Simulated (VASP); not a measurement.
# TaRu (Pm-3m) in VASP: single point with PBEsol

Aim: the single point of TaRu with PBEsol.

Program: VASP 6.6.1. These are calculated values, not measurements. Logs are shortened: lines on timing, memory, paths and dates and some standing lists are left out, and cuts for length are marked.

### 1 The structure

Symmetry: Pm-3m, No. 221, cubic system. Conventional cell: a = 3.187 Å, b = 3.187 Å, c = 3.187 Å, α = 90.00°, β = 90.00°, γ = 90.00°. Around Ta (site symmetry m-3m) lie 8 Ru at 2.76 Å. Around Ru (site symmetry m-3m) lie 8 Ta at 2.76 Å.

### 2 Single point, PBEsol

INCAR reads:

```
SYSTEM = TaRu
  PREC = Accurate
  ENCUT = 520
  EDIFF = 1E-6
  ISMEAR = 0
  SIGMA = 0.15
  LREAL = .FALSE.
  LASPH = .TRUE.
  NELM = 60
  ALGO = Normal
  ISIF = 2
  LWAVE = .FALSE.
  LCHARG = .FALSE.
  GGA = PS
  NBANDS = 20
```

KPOINTS reads:

```
regular mesh
0
G
  16 16 16
  0 0 0
```

POSCAR reads:

```
TaRu
1.0
    3.1870000000      0.0000000000      0.0000000000
    0.0000000000      3.1870000000      0.0000000000
    0.0000000000      0.0000000000      3.1870000000
Ta Ru
1 1
Direct
    0.5000000000      0.5000000000      0.5000000000
    0.0000000000      0.0000000000      0.0000000000
```

Potentials or basis: VASP PAW PBE potentials, release 64 (Ta_pv, Ru_pv).

Started as:

```sh
> cat potpaw_PBE.64/Ta_pv/POTCAR potpaw_PBE.64/Ru_pv/POTCAR > POTCAR
> mpirun -np 1 vasp_std > vasp.out
```

OUTCAR:

```text
SYSTEM = TaRu
   PREC = Accurate
   ENCUT = 520
   EDIFF = 1E-6
   ISMEAR = 0
   LREAL = .FALSE.
   LASPH = .TRUE.
   NELM = 60
   ISIF = 2
   GGA = PS

 ion  position               nearest neighbor table
   1  0.500  0.500  0.500-   2 2.76   2 2.76   2 2.76   2 2.76   2 2.76   2 2.76   2 2.76   2 2.76

   2  0.000  0.000  0.000-   1 2.76   1 2.76   1 2.76   1 2.76   1 2.76   1 2.76   1 2.76   1 2.76

  LATTYP: Found a simple cubic cell.
 ALAT       =     3.1870000000

  Lattice vectors:

 A1 = (   3.1870000000,   0.0000000000,   0.0000000000)
 A2 = (   0.0000000000,   3.1870000000,   0.0000000000)
 A3 = (   0.0000000000,   0.0000000000,   3.1870000000)

Analysis of symmetry for initial positions (statically):
=====================================================================
 Subroutine PRICEL returns:
 Original cell was already a primitive cell.

 Routine SETGRP: Setting up the symmetry group for a
 simple cubic supercell.

 Subroutine GETGRP returns: Found 48 space group operations
 (whereof 48 operations were pure point group operations)
 out of a pool of 48 trial point group operations.

The static configuration has the point symmetry O_h .

Analysis of symmetry for dynamics (positions and initial velocities):
=====================================================================
 Subroutine PRICEL returns:
 Original cell was already a primitive cell.

 Routine SETGRP: Setting up the symmetry group for a
 simple cubic supercell.

 Subroutine GETGRP returns: Found 48 space group operations
 (whereof 48 operations were pure point group operations)
 out of a pool of 48 trial point group operations.

The dynamic configuration has the point symmetry O_h .

 Subroutine INISYM returns: Found 48 space group operations
 (whereof 48 operations are pure point group operations),
 and found     1 'primitive' translations

----------------------------------------------------------------------------------------

                                     Primitive cell

  volume of cell :      32.3703

  direct lattice vectors                    reciprocal lattice vectors
     3.187000000  0.000000000  0.000000000     0.313774710  0.000000000  0.000000000
     0.000000000  3.187000000  0.000000000     0.000000000  0.313774710  0.000000000
     0.000000000  0.000000000  3.187000000     0.000000000  0.000000000  0.313774710

  length of vectors
     3.187000000  3.187000000  3.187000000     0.313774710  0.313774710  0.313774710

  position of ions in fractional coordinates (direct lattice)
     0.500000000  0.500000000  0.500000000
     0.000000000  0.000000000  0.000000000

  ion indices of the primitive-cell ions
   primitive index   ion index
                 1           1
                 2           2

----------------------------------------------------------------------------------------

 KPOINTS: regular mesh

Automatic generation of k-mesh.
 Grid dimensions read from file:
 generate k-points for:   16   16   16

 Generating k-lattice:

  Cartesian coordinates                     Fractional coordinates (reciprocal lattice)
     0.019610919  0.000000000  0.000000000     0.062500000  0.000000000  0.000000000
     0.000000000  0.019610919  0.000000000     0.000000000  0.062500000  0.000000000
     0.000000000  0.000000000  0.019610919     0.000000000  0.000000000  0.062500000

  Length of vectors
     0.019610919  0.019610919  0.019610919

  Shift w.r.t. Gamma in fractional coordinates (k-lattice)
     0.000000000  0.000000000  0.000000000

 Subroutine IBZKPT returns following result:
 ===========================================

 Found    165 irreducible k-points:

 Following reciprocal coordinates:
            Coordinates               Weight
  0.000000  0.000000  0.000000      1.000000
  0.062500  0.000000  0.000000      6.000000
  0.125000  0.000000  0.000000      6.000000
  0.187500  0.000000  0.000000      6.000000
  0.250000  0.000000  0.000000      6.000000
  0.312500  0.000000  0.000000      6.000000
[... 16 lines left out ...]
  0.437500  0.125000  0.000000     24.000000
  0.500000  0.125000  0.000000     12.000000
 [... further k-points ...]
   k-points           NKPTS =    165   k-points in BZ     NKDIM =    165   number of bands    NBANDS=     20
   number of dos      NEDOS =    301   number of ions     NIONS =      2
   total plane-waves  NPLWV =  13824
   dimension x,y,z NGX =    24 NGY =   24 NGZ =   24
   dimension x,y,z NGXF=    48 NGYF=   48 NGZF=   48
   ions per type =               1   1
   NGX,Y,Z   is equivalent  to a cutoff of  12.52, 12.52, 12.52 a.u.
   NGXF,Y,Z  is equivalent  to a cutoff of  25.04, 25.04, 25.04 a.u.
 SYSTEM =  TaRu
   PREC   = accura    normal or accurate (medium, high low for compatibility)
   ISTART =      0    job   : 0-new  1-cont  2-samecut
   ICHARG =      2    charge: 1-file 2-atom 10-const
   ISPIN  =      1    spin polarized calculation?
   LNONCOLLINEAR =      F non collinear calculations
   LSORBIT =      F    spin-orbit coupling
   LASPH  =      T    aspherical Exc in radial PAW
   ENCUT  =  520.0 eV  38.22 Ry    6.18 a.u.   5.93  5.93  5.93*2*pi/ulx,y,z
   NELM   =     60;   NELMIN=  2; NELMDL= -5     # of ELM steps
   EDIFF  = 0.1E-05   stopping-criterion for ELM
   LREAL  =      F    real-space projection
   EDIFFG = 0.1E-04   stopping-criterion for IOM
   NSW    =      0    number of steps for IOM
   IBRION =     -1    ionic relax: 0-MD 1-quasi-New 2-CG
   NFREE  =      0    steps in history (QN), initial steepest desc. (CG)
   ISIF   =      2    stress and relaxation
   ISYM   =      2    0-nonsym 1-usesym 2-fastsym
   POTIM  = 0.5000    time-step for ionic-motion
   TEBEG  =    0.0;   TEEND  =   0.0 temperature during run
   PSTRESS=    0.0 pullay stress
   NELECT =      25.0000    total number of electrons
   NUPDOWN=      -1.0000    fix difference up-down
   EMIN   =  10.00;   EMAX   =-10.00  energy-range for DOS
   EFERMI =   0.00;   METHOD = LEGACY
   ISMEAR =     0;   SIGMA  =   0.15  broadening in eV -4-tet -1-fermi 0-gaus
   EFERMI_NEDOS =   21; number of points for ismear=-14 and -15
   IALGO  =     38    algorithm
   IMIX   =      4    mixing-type and parameters
     AMIX     =   0.40;   BMIX     =  1.00
     AMIX_MAG =   1.60;   BMIX_MAG =  1.00
  volume/ion in A,a.u.               =      16.19       109.22
  Fermi-wavevector in a.u.,A,eV,Ry     =   1.502010  2.838387 30.695199  2.256033
  Thomas-Fermi vector in A             =   2.613306
   LORBIT       =      0    0 simple, 1 ext, 2 COOP (PROOUT), +10 PAW based schemes
   GGA     = PS    functional components
   LHFCALC =     F    Hartree Fock is set to
   AEXX    =    0.0000 exact exchange contribution
   IVDW    =     0    specifies the selected vdW correction
   LEPSILON=     F    determine dielectric tensor
   LRPA    =     F    only Hartree local field effects (RPA)
 non-spin polarized calculation
 Gauss-broadening in eV      SIGMA  =   0.15
  energy-cutoff  :      520.00
  volume of cell :       32.37
 maximum number of plane-waves:       912
 NGX is ok and might be reduce to    24
   NGX = 11   NGY = 11   NGZ = 11

 number of electron      24.9999993 magnetization

 Free energy of the ion-electron system (eV)
  ---------------------------------------------------
  ext. energy  EPLUGINS =         0.00000000
  ---------------------------------------------------
  free energy    TOTEN  =       -23.19676275 eV

  energy without entropy =      -23.15942547  energy(sigma->0) =      -23.17809411

 E-fermi :   9.1358     XC(G=0): -13.2660

 val. band max:        9.1321546444   @ k =   0.5000   0.3750   0.1875
 cond. band min:       9.1399291254   @ k =   0.3750   0.3125   0.0625
 fundamental gap:      0.0077744810
 Fermi energy:         9.1358406055

 k-point     1 :       0.0000    0.0000    0.0000
  band No.  band energies     occupation
      1     -33.9673      2.00000
      2     -33.9673      2.00000
      3     -33.9673      2.00000
      4     -25.8715      2.00000
      5     -25.8715      2.00000
      6     -25.8715      2.00000
[... 12 lines left out ...]
     19      17.0607      0.00000
     20      17.0607      0.00000

 k-point     2 :       0.0625    0.0000    0.0000
  band No.  band energies     occupation
      1     -33.9708      2.00000
      2     -33.9667      2.00000
      3     -33.9667      2.00000
      4     -25.8840      2.00000
      5     -25.8715      2.00000
      6     -25.8715      2.00000
[... 12 lines left out ...]
     19      17.4580      0.00000
     20      17.4580      0.00000

 k-point     3 :       0.1250    0.0000    0.0000
  band No.  band energies     occupation
      1     -33.9808      2.00000
      2     -33.9647      2.00000
      3     -33.9647      2.00000
      4     -25.9194      2.00000
      5     -25.8714      2.00000
      6     -25.8714      2.00000
[... 12 lines left out ...]
     19      18.4121      0.00000
     20      18.4121      0.00000

 k-point     4 :       0.1875    0.0000    0.0000
  band No.  band energies     occupation
      1     -33.9957      2.00000
      2     -33.9619      2.00000
      3     -33.9619      2.00000
      4     -25.9721      2.00000
      5     -25.8714      2.00000
      6     -25.8714      2.00000
[... 12 lines left out ...]
     19      19.6318      0.00000
     20      19.6321      0.00000

 k-point     5 :       0.2500    0.0000    0.0000
  band No.  band energies     occupation
      1     -34.0132      2.00000
      2     -33.9585      2.00000
      3     -33.9585      2.00000
      4     -26.0337      2.00000
      5     -25.8714      2.00000
      6     -25.8714      2.00000
[... 12 lines left out ...]
     19      19.4378      0.00000
     20      20.9835      0.00000
[... 353 lines left out ...]
      6     -25.8684      2.00000
[... 12 lines left out ...]
     19      19.4367      0.00000
     20      20.6874      0.00000

 k-point    22 :       0.3750    0.1250    0.0000
  band No.  band energies     occupation
      1     -34.0464      2.00000
      2     -33.9692      2.00000
      3     -33.9506      2.00000
      4     -26.1360      2.00000
      5     -25.9086      2.00000
      6     -25.8677      2.00000
[... 12 lines left out ...]
     19      19.4371      0.00000
     20      21.5064      0.00000

 k-point    23 :       0.4375    0.1250    0.0000
  band No.  band energies     occupation
      1     -34.0566      2.00000
      2     -33.9678      2.00000
      3     -33.9488      2.00000
      4     -26.1683      2.00000
      5     -25.9076      2.00000
      6     -25.8672      2.00000
[... 12 lines left out ...]
     19      19.4371      0.00000
     20      21.9074      0.00000

 k-point    24 :       0.5000    0.1250    0.0000
  band No.  band energies     occupation
      1     -34.0602      2.00000
      2     -33.9674      2.00000
      3     -33.9481      2.00000
      4     -26.1796      2.00000
      5     -25.9073      2.00000
      6     -25.8670      2.00000
[... 12 lines left out ...]
     19      19.4370      0.00000
     20      21.9617      0.00000

 [... further k-points ...]
[... 5 lines left out ...]
  --------------------------------------------------------------------------------------
  -------------------------------------------------------------------------------------
  Total       -2.2001513     -2.2001513     -2.2001513      0.0000000      0.0000000     -0.0000000
  in kB     -108.8972553   -108.8972553   -108.8972553      0.0000000      0.0000000     -0.0000000
  external PRESSURE =    -108.8972553 kB  Pullay stress =       0.0000000 kB

 VOLUME and BASIS-vectors are now :
 -----------------------------------------------------------------------------
  energy-cutoff  :      520.00
  volume of cell :       32.37
      direct lattice vectors                 reciprocal lattice vectors
     3.187000000  0.000000000  0.000000000     0.313774710  0.000000000  0.000000000
     0.000000000  3.187000000  0.000000000     0.000000000  0.313774710  0.000000000
     0.000000000  0.000000000  3.187000000     0.000000000  0.000000000  0.313774710

 POSITION                                       TOTAL-FORCE (eV/Angst)
 -----------------------------------------------------------------------------------
      1.59350      1.59350      1.59350         0.000000      0.000000      0.000000
      0.00000      0.00000      0.00000         0.000000      0.000000      0.000000
 -----------------------------------------------------------------------------------
    total drift:                                0.000000      0.000000     -0.000000

  FREE ENERGIE OF THE ION-ELECTRON SYSTEM (eV)
  ---------------------------------------------------
  free  energy   TOTEN  =       -23.1967627492 eV

  energy  without entropy=      -23.1594254733  energy(sigma->0) =      -23.17809411
```

It took 23 s on 1 thread of Intel Xeon 6975P-C (Granite Rapids), shared host; peak memory 0.22 GiB.

What came out:

* Free energy: -23.1968 eV
* Pressure: -10.9 GPa
* Band gap on the k mesh: none (metal or under the smearing width)

Caveat: the PAW data sets were made with another functional, which shifts forces and pressure a little.
